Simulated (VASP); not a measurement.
**VASP on In3B: levels and jobs varied**

Aim: see what In3B gives as the level of theory, the job and the settings change. The steps: relaxation of the start cell, second relaxation, reference run, self-consistent run (PBE, cell strained, through ASE), full relaxation (PBE + D3 + SOC, through ASE), a single point (PBE + rVV10), changed input and a single point (LDA, through ASE). The cell is invented: it takes the structure of a Materials Project entry for In3Ga (space group 225 there), with some of its atoms replaced by other elements, volume scaled by an estimate. It may not be a known or stable phase. Left out of this account: 1 further run (self-consistent run: it ended without a result to show).

Calculated with VASP 6.6.1; PBE; plane waves and PAW (In_d, B), in the first sound run; inputs show where later runs differ.

Report form: the programs' logs are mostly left out.

## (1) Set-up

Before any relaxation, the start is as follows. It takes space group Fm-3m (No. 225, cubic). The conventional cell has a = 6.992 Å, b = 6.992 Å, c = 6.992 Å, α = 90.00°, β = 90.00°, γ = 90.00°. In has 4 In at 3.03 Å and 4 B at 3.03 Å nearest. Nearest to In lie 8 In at 3.03 Å. B has 8 In at 3.03 Å nearest. It derives from In3Ga. it takes the structure of a Materials Project entry for In3Ga (space group 225 there), with some of its atoms replaced by other elements, volume scaled by an estimate. Farther neighbours are not listed.

As a file:

```xyz
4
Lattice="0.0000 3.4962 3.4962 3.4962 0.0000 3.4962 3.4962 3.4962 0.0000" Properties=species:S:1:pos:R:3 pbc="T T T"
In    1.7481    1.7481    1.7481
In    5.2442    5.2442    5.2442
In    3.4962    3.4962    3.4962
B     0.0000    0.0000    0.0000
```

## (2) Relaxation of the start cell

The start need not lie at this functional's minimum. ISIF = 3 frees volume, shape and positions, and EDIFFG sets the threshold on forces and stress at which the search stops. PBE, the usual starting point, adds the gradient of the density.

File INCAR:

```
SYSTEM = In3B
PREC = Accurate
ENCUT = 420
EDIFF = 1E-06
NELM = 100
ISMEAR = -1
SIGMA = 0.05
LREAL = .FALSE.
ALGO = Normal
GGA = PE
LORBIT = 11
LWAVE = .FALSE.
LCHARG = .FALSE.
KPAR = 2
IBRION = 2
NSW = 60
ISIF = 3
EDIFFG = -0.01
```

File POSCAR:

```
In3B
1.0
    0.0000000000      3.4961550000      3.4961550000
    3.4961550000      0.0000000000      3.4961550000
    3.4961550000      3.4961550000      0.0000000000
In B
3 1
Direct
    0.2500000000      0.2500000000      0.2500000000
    0.7500000000      0.7500000000      0.7500000000
    0.5000000000      0.5000000000      0.5000000000
    0.0000000000      0.0000000000      0.0000000000
```

File KPOINTS:

```
Automatic mesh
0
Gamma
6 6 6
0 0 0
```

The projector-augmented-wave data sets are In_d and B (PBE family, release 64).

Command:

```console
mpirun -np 2 vasp_std
```

Wall time 29 s (2 MPI ranks of Intel Xeon Platinum 8259CL at 2.50GHz (Skylake/Cascade Lake), shared host); peak memory 0.4 GiB.

The k-mesh is coarse for a metal. The run keeps the 48 symmetry operations of its start, so it cannot find a distortion of lower symmetry.

Relaxation path:

| step | energy less that of the first step (eV) | largest force (eV/Å) | pressure (GPa) | volume (Å³) |
| --- | --- | --- | --- | --- |
| 1 | 0.0000 | 0.0000 | 2.56 | 85.47 |
| 2 | -0.0345 | 0.0000 | 0.12 | 89.77 |
| 3 | -0.0346 | 0.0000 | 0.01 | 90.00 |

| conventional cell, symmetrised | before | after | change |
| --- | --- | --- | --- |
| a (Å) | 6.992 | 7.114 | +1.7 % |
| b (Å) | 6.992 | 7.114 | +1.7 % |
| c (Å) | 6.992 | 7.114 | +1.7 % |
| volume (Å³/atom) | 21.37 | 22.50 | +5.3 % |

Final coordinates:

```xyz
4
Lattice="0.0000 3.5570 3.5570 3.5570 0.0000 3.5570 3.5570 3.5570 0.0000" Properties=species:S:1:pos:R:3 pbc="T T T"
In    1.7785    1.7785    1.7785
In    5.3354    5.3354    5.3354
In    3.5570    3.5570    3.5570
B     0.0000    0.0000    0.0000
```

Numbers from this step:

```yaml
electrons: 42
bands: 25
irreducible_k_points: 16
symmetry_operations: 48
free_energy_toten: -10.84 eV
energy_at_zero_smearing: -10.83 eV
fermi_energy: 6.720 eV
pressure: 0.006022 GPa
metallic: yes
scf_cycles_over_all_ionic_steps: 28
```

It ends with forces that vanish by symmetry and a pressure of 0.01 GPa.

## (3) Second relaxation

A relaxation keeps the plane waves of the cell it began with, so it is repeated from the new cell, on a basis made for it.

INCAR is that of step 2.

File POSCAR:

```
In3B
1.0
    0.0000000000      3.5569531003      3.5569531003
    3.5569531003      0.0000000000      3.5569531003
    3.5569531003      3.5569531003      0.0000000000
In B
3 1
Direct
    0.2500000000      0.2500000000      0.2500000000
    0.7500000000      0.7500000000      0.7500000000
    0.5000000000      0.5000000000      0.5000000000
    0.0000000000      0.0000000000      0.0000000000
```

KPOINTS is that of step 2.

Command:

```console
mpirun -np 2 vasp_std
```

The job ended after 12 s (2 MPI ranks; peak memory 0.4 GiB; 24 s of CPU time).

Little changed from the start: no atom moved by 0.005 Å and no cell edge by 0.1 %.

Numbers from this step:

| Quantity | Value |
| --- | --- |
| pressure | 0.02385 GPa |
| SCF cycles over all ionic steps | 12 |

It ends with forces that vanish by symmetry and a pressure of 0.02 GPa. The volume moved by under 0.01 %: the run met its threshold at the first step.

## (4) Reference run

A single point writes out density, ELF and potential.

INCAR, as its differences from that of step 3:

```diff
@@ -12,7 +12,5 @@
 LWAVE = .FALSE.
-LCHARG = .FALSE.
-KPAR = 2
-IBRION = 2
-NSW = 60
-ISIF = 3
-EDIFFG = -0.01
+LCHARG = .TRUE.
+ISIF = 2
+LELF = .TRUE.
+LVHAR = .TRUE.
```

POSCAR is that of step 3.

KPOINTS is that of step 3.

Command:

```console
mpirun -np 2 vasp_std
```

Run time: 13 s. Hardware: 2 MPI ranks; peak memory 0.31 GiB.

This step gave:

```yaml
scf_cycles: 12
bands: 26
pressure: 0.01870 GPa
```

Valence density in the ac plane of the conventional cell at fractional y = 0.000, with atoms of In and B within 0.2 Å of it. It is the smooth field of the valence electrons, not physical close to the nuclei.

Values in units of 1e0 e/Å³, 11 rows by 16 columns, each cell a mean:
```
0.5 0.4 0.2 0.1 0.1 0.2 1.2 4.7 6.0 2.3 0.4 0.1 0.1 0.1 0.3 0.5
0.2 0.2 0.1 0.1 0.1 0.1 0.2 0.4 0.5 0.3 0.2 0.1 0.1 0.1 0.1 0.2
0.1 0.1 0.1 0.1 0.1 0.1 0.1 0.1 0.1 0.1 0.1 0.1 0.1 0.1 0.1 0.1
0.3 0.2 0.1 0.1 0.1 0.1 0.1 0.2 0.2 0.1 0.1 0.1 0.1 0.1 0.2 0.3
4.0 1.5 0.3 0.1 0.1 0.1 0.3 0.4 0.5 0.4 0.2 0.1 0.1 0.2 0.8 3.1
9.2 3.5 0.5 0.1 0.1 0.2 0.4 0.5 0.4 0.5 0.2 0.1 0.1 0.3 1.8 7.3
2.2 0.9 0.2 0.1 0.1 0.1 0.2 0.4 0.4 0.3 0.1 0.1 0.1 0.2 0.5 1.7
0.2 0.1 0.1 0.1 0.1 0.1 0.1 0.1 0.1 0.1 0.1 0.1 0.1 0.1 0.1 0.2
0.1 0.1 0.1 0.1 0.1 0.1 0.1 0.1 0.1 0.1 0.1 0.1 0.1 0.1 0.1 0.1
0.3 0.2 0.1 0.1 0.1 0.1 0.3 0.9 1.1 0.5 0.2 0.1 0.1 0.1 0.2 0.3
0.4 0.5 0.2 0.1 0.1 0.2 1.6 6.4 8.1 3.1 0.4 0.1 0.1 0.1 0.4 0.5
```
Columns run along a (7.1 Å), rows up along c (7.1 Å), edges of the conventional cell, whose origin can differ from the input's. Atoms in or near the plane, at fractional coordinates: In at (0.50, 0.00), In at (0.00, 0.50), B at (0.00, 0.00), B at (0.50, 0.50).

ELF in the ac plane of the conventional cell at fractional y = 0.000, with atoms of In and B within 0.2 Å of it. It is the smooth field of the valence electrons, not physical close to the nuclei.

Ten even steps from '0' (0.04) to '9' (0.81), each cell a mean:
```
48962123200133214895
99842123321332213699
87521223333332212468
43211222222222211234
11111122111122111111
22222111222221112222
33222112466532122223
33322125899973222333
01332137987995212331
10332148942796212310
01332148954896212320
13322136999984212332
33322124688752122333
22222112344321122222
11221111111111112211
22211122222222211122
65321222233322211246
99732223333332212589
79952123310133213798
27962123101033214894
```
Columns run along a (7.1 Å), rows up along c (7.1 Å), edges of the conventional cell, whose origin can differ from the input's. Atoms in or near the plane, at fractional coordinates: In at (0.50, 0.00), In at (0.00, 0.50), B at (0.00, 0.00), B at (0.50, 0.50).

Electrostatic potential energy in the ac plane of the conventional cell at fractional y = 0.000, with atoms of In and B within 0.2 Å of it. With pseudopotentials it is smooth inside the atoms' cores, unlike the true potential.

Values in eV, 11 rows by 16 columns, each cell a mean:
```
-21 -14   1   3   2  -3 -31 -65 -70 -47  -9   1   3   2  -6 -22
 -1   1   3   3   2   1  -3 -11 -14  -6   0   2   3   3   2   0
  3   3   2   2   2   2   2   2   2   2   2   2   2   2   3   3
 -6  -2   1   2   2   3   3   2   1   2   3   3   2   1  -1  -4
-60 -36  -6   1   3   2  -3 -18 -20  -9   1   3   2  -2 -22 -54
-76 -60 -13   1   3   2 -11 -22 -12 -22   0   3   2  -4 -42 -75
-44 -23  -3   1   3   3  -1 -11 -14  -4   2   3   2  -1 -14 -38
 -1   0   1   2   2   3   3   3   3   3   3   2   2   2   1   0
  3   3   3   2   2   2   2   1   1   1   2   2   2   2   3   3
 -6  -1   2   3   2   0  -7 -24 -28 -13  -1   2   3   3   1  -4
-17 -19   0   3   2  -4 -38 -72 -75 -56 -12   1   3   2 -10 -23
```
Columns run along a (7.1 Å; values clipped at the 3rd and 97th percentile), rows up along c (7.1 Å), edges of the conventional cell, whose origin can differ from the input's. Atoms in or near the plane, at fractional coordinates: In at (0.50, 0.00), In at (0.00, 0.50), B at (0.00, 0.00), B at (0.50, 0.50).

In this run the pressure is 0.02 GPa, small enough to go on.

## (5) Self-consistent run (PBE, cell strained, through ASE)

A single point gives energy, forces and stress at these settings.

File run.py:

```python
import numpy as np
from ase.calculators.vasp import Vasp
from ase.io import read
from ase.dft.bandgap import bandgap

atoms = read('In3B.xyz')

calc = Vasp(
    xc='pbe',
    pp='PBE',
    prec='Accurate',
    encut=420,
    ediff=1e-06,
    nelm=100,
    ismear=0,
    sigma=0.1,
    lreal=False,
    algo='Normal',
    lorbit=11,
    lwave=False,
    lcharg=False,
    kpar=2,
    isif=2,
    pp_version='54',
    setups={'In': '_d', 'B': ''},
    kpts=(6, 6, 5),
    gamma=True,
    txt='vasp.out',
)
atoms.calc = calc

print("energy (eV):", round(atoms.get_potential_energy(), 6))
print("Fermi level (eV):", round(calc.get_fermi_level(), 4))
print("forces (eV/A):")
print(np.round(atoms.get_forces(), 4))
print("stress (GPa, Voigt, tension positive):", np.round(atoms.get_stress() * 160.21766, 3))
gap, p1, p2 = bandgap(calc, direct=False)
print("gap on the mesh (eV):", round(gap, 4))
```

File In3B.xyz:

```xyz
4
Lattice="-0.0703030000 3.5348000000 3.4997040000 3.4722120000 -0.0339950000 3.4633950000 3.5613760000 3.5876560000 -0.1231590000" Properties=species:S:1:pos:R:3 pbc="T T T"
In     1.7408212500      1.7721152500      1.7099850000
In     5.2224637500      5.3163457500      5.1299550000
In     3.4816425000      3.5442305000      3.4199700000
B      0.0000000000      0.0000000000      0.0000000000
```

PAW data sets: In_d and B (PBE family, release 54).

Command:

```console
export ASE_VASP_COMMAND="mpirun -np 2 vasp_std"
python run.py
```

It took 59 s on 2 MPI ranks; peak memory 0.56 GiB.

Numbers from this step:

```yaml
scf_cycles: 13
bands: 25
irreducible_k_points: 92
symmetry_operations: 2
free_energy_toten: -10.76 eV
energy_at_zero_smearing: -10.76 eV
fermi_energy: 6.759 eV
pressure: 0.1030 GPa
```

Force by atom:

| atom | x (eV/Å) | y (eV/Å) | z (eV/Å) | size |
| --- | --- | --- | --- | --- |
| In1 | -0.148 | -0.240 | 0.013 | 0.282 |
| In2 | 0.148 | 0.240 | -0.013 | 0.282 |
| In3 | 0.000 | 0.000 | 0.000 | 0.000 |
| B4 | 0.000 | 0.000 | 0.000 | 0.000 |

The pressure is 0.10 GPa and the largest force 0.282 eV/Å, so the cell is not at a minimum at these settings.

## (6) Full relaxation (PBE + D3 + SOC, through ASE)

This step: PBE with D3, spin-orbit coupling, spin-polarised from a noncollinear start; plane waves and PAW (In_d, B); invented cell (VASP 6.6.1).

The start need not lie at this functional's minimum. ISIF = 3 frees volume, shape and positions, and EDIFFG sets the threshold on forces and stress at which the search stops. A dispersion term adds the long-range attraction that semilocal functionals lack. D3 makes the C6 coefficients depend on coordination; zero damping switches the term off at short range. Spin-orbit coupling needs spinors and the noncollinear program, where each band holds one electron.

File run.py:

```python
import numpy as np
from ase.calculators.vasp import Vasp
from ase.io import read

atoms = read('In3B.cif')

calc = Vasp(
    xc='pbe',
    pp='PBE',
    prec='Accurate',
    encut=420,
    ediff=1e-06,
    nelm=100,
    ismear=0,
    sigma=0.05,
    lreal=False,
    algo='Normal',
    ivdw=11,
    lnoncollinear=True,
    nbands=54,
    gga_compat=False,
    lasph=True,
    lsorbit=True,
    lorbmom=True,
    isym=-1,
    lorbit=11,
    lwave=False,
    lcharg=False,
    kpar=2,
    ibrion=2,
    nsw=60,
    isif=3,
    ediffg=-0.01,
    pp_version='64',
    setups={'In': '_d', 'B': ''},
    kpts=(5, 5, 5),
    gamma=True,
    txt='vasp.out',
    custom={'MAGMOM': '-0.099 -0.213 0.298 0.068 -0.056 -0.018 0.494 -0.042 0.301 0 0 0'},
)
atoms.calc = calc

print("energy (eV):", round(atoms.get_potential_energy(), 6))
print("Fermi level (eV):", round(calc.get_fermi_level(), 4))
print("forces (eV/A):")
print(np.round(atoms.get_forces(), 4))
print("stress (GPa, Voigt, tension positive):", np.round(atoms.get_stress() * 160.21766, 3))
print("cell (A, degrees):", np.round(atoms.cell.cellpar(), 4))
print("volume (A^3):", round(atoms.get_volume(), 4))
print("positions:")
print(np.round(atoms.get_scaled_positions(), 5))
```

File In3B.cif:

```cif
data_In3B
_cell_length_a 5.03029132
_cell_length_b 5.03029132
_cell_length_c 5.03029132
_cell_angle_alpha 60.00000000
_cell_angle_beta 60.00000000
_cell_angle_gamma 60.00000000
_space_group_name_H-M_alt 'P1'
_space_group_name_Hall 'P 1'
_space_group_IT_number 1
loop_
_space_group_symop_operation_xyz
'x,y,z'
loop_
_atom_site_label
_atom_site_type_symbol
_atom_site_symmetry_multiplicity
_atom_site_Wyckoff_symbol
_atom_site_fract_x
_atom_site_fract_y
_atom_site_fract_z
_atom_site_occupancy
In1 In 1 a 0.2500000000 0.2500000000 0.2500000000 1
In2 In 1 a 0.7500000000 0.7500000000 0.7500000000 1
In3 In 1 a 0.5000000000 0.5000000000 0.5000000000 1
B1 B 1 a 0.0000000000 0.0000000000 0.0000000000 1
```

The projector-augmented-wave data sets are In_d and B (PBE family, release 64).

Command:

```console
export ASE_VASP_COMMAND="mpirun -np 2 vasp_ncl"
python run.py
```

Run time: 11 min. Hardware: 2 MPI ranks; peak memory 1.6 GiB.

The run was stopped at its time limit, by a STOPCAR file.

By then 1 ionic step had been finished.

More ranks or a longer limit would be the way on, or going on from the last geometry.

## (7) A single point (PBE + rVV10), changed input

This step: PBE with rVV10, spin-polarised from a ferromagnetic start; plane waves and PAW (In_d, B); invented cell (VASP 6.6.1).

A single point gives energy, forces and stress at these settings. LUSE_VDW switches on a nonlocal correlation term for dispersion. Some settings are moved from the usual, to see what they do.

File INCAR:

```
SYSTEM = In3B
PREC = Accurate
ENCUT = 420
EDIFF = 1E-06
NELM = 100
ISMEAR = 0
SIGMA = 0.01
LREAL = .FALSE.
ALGO = Normal
GGA = PE
LUSE_VDW = .TRUE.
IVDW_NL = 2
BPARAM = 10
CPARAM = 0.0093
ISPIN = 2
MAGMOM = 0.5 0.5 0.5 0
LORBIT = 11
LWAVE = .FALSE.
LCHARG = .FALSE.
KPAR = 2
ISIF = 2
NELECT = 41.9
KSPACING = 0.25
```

POSCAR is that of step 4.

Command:

```console
mpirun -np 2 vasp_std
```

Run time: 1.8 min. Hardware: 2 MPI ranks; peak memory 0.86 GiB; 3.6 min of CPU time.

The run converged; its settings lie outside those of the reference runs, so its numbers are set aside.

Settings moved from the usual: KSPACING = 0.25 and NELECT = 41.9.

NELECT differs from the neutral count, so the cell is charged against a uniform background: another system, not a numerical setting.

## (8) A single point (LDA, through ASE)

This step: LDA; plane waves and PAW (In_d, B); invented cell (VASP 6.6.1).

A single point gives energy, forces and stress at these settings. LDA, the lowest rung, knows the local density alone.

File run.py:

```python
import numpy as np
from ase.calculators.vasp import Vasp
from ase import Atoms
from ase.dft.bandgap import bandgap

atoms = Atoms(['In', 'In', 'In', 'B'],
              cell=[[0.0, 3.5569531, 3.5569531], [3.5569531, 0.0, 3.5569531], [3.5569531, 3.5569531, 0.0]],
              scaled_positions=[[0.25, 0.25, 0.25], [0.75, 0.75, 0.75], [0.5, 0.5, 0.5], [0.0, 0.0, 0.0]],
              pbc=True)

calc = Vasp(
    xc='lda',
    pp='LDA',
    prec='Accurate',
    encut=420,
    ediff=1e-06,
    nelm=100,
    ismear=-5,
    sigma=0.05,
    lreal=False,
    algo='Normal',
    lorbit=11,
    lwave=False,
    lcharg=False,
    kpar=2,
    isif=2,
    pp_version='64',
    setups={'In': '_d', 'B': ''},
    kpts=(6, 6, 6),
    gamma=True,
    txt='vasp.out',
)
atoms.calc = calc

print("energy (eV):", round(atoms.get_potential_energy(), 6))
print("Fermi level (eV):", round(calc.get_fermi_level(), 4))
print("forces (eV/A):")
print(np.round(atoms.get_forces(), 4))
print("stress (GPa, Voigt, tension positive):", np.round(atoms.get_stress() * 160.21766, 3))
gap, p1, p2 = bandgap(calc, direct=False)
print("gap on the mesh (eV):", round(gap, 4))
```

The projector-augmented-wave data sets are In_d and B (LDA family, release 64).

Command:

```console
export ASE_VASP_COMMAND="mpirun -np 2 vasp_std"
python run.py
```

Run time: 13 s. Hardware: 2 MPI ranks; peak memory 0.34 GiB.

At this level the cell is under a tension of 4.4 GPa, so at these settings it is away from equilibrium. With tetrahedra the forces and stress of a metal are not exact derivatives of the energy.

This step gave:

```yaml
irreducible_k_points: 16
symmetry_operations: 48
free_energy_toten: -13.35 eV
fermi_energy: 6.587 eV
pressure: -4.389 GPa
```

The pressure is -4.39 GPa and the largest force 0.000 eV/Å, so the cell is not at a minimum at these settings.

## (9) Results

```
relaxed volume (PBE, 6×6×6 mesh)                                              : 22.50 Å³/atom
relaxed conventional cell a, b, c (PBE, 6×6×6 mesh)                           : 7.114, 7.114, 7.114 Å
space group after relaxing, within 0.02 Å (held by the run) (PBE, 6×6×6 mesh) : Fm-3m (No. 225)
pressure (PBE, 6×6×6 mesh)                                                    : 0.0187 GPa
pressure (PBE, 6×6×5 mesh, cell strained)                                     : 0.103 GPa (xx, yy, zz: 0.87, 0.98, -1.54)
pressure (LDA, 6×6×6 mesh)                                                    : -4.39 GPa
```

What this shows: Total energies from different functionals or data sets have different zeros and can't be compared. Relaxation of the start cell: The cell grew by 5.3 % in volume. Spin-orbit coupling is left out, and with elements this heavy it would split and shift bands near the Fermi level. The k-sampling is coarse for a metal, so the Fermi level, pressures and the shape of the cell carry errors. No search among competing phases was made. All values are for a static lattice at zero temperature.

[Lines on the potential files, build, host, timing and source positions are cut from VASP's logs without a mark.]

[Logs are printed without paths, hosts, clocks, repeated set-up lines and the standing remarks that a program may print on its own settings, such as how far it seeks lower states.]

[Hosts, paths, dates, database ids (printed as entryN), source tags and the programs' standing remarks are cut or masked in the printed files.]

[A measured line is paired with the nearest computed mode of its activity, which favours agreement.]

[In band tables of VASP the shares of atoms and orbitals are scaled to a sum of 1 inside the atoms' spheres.]
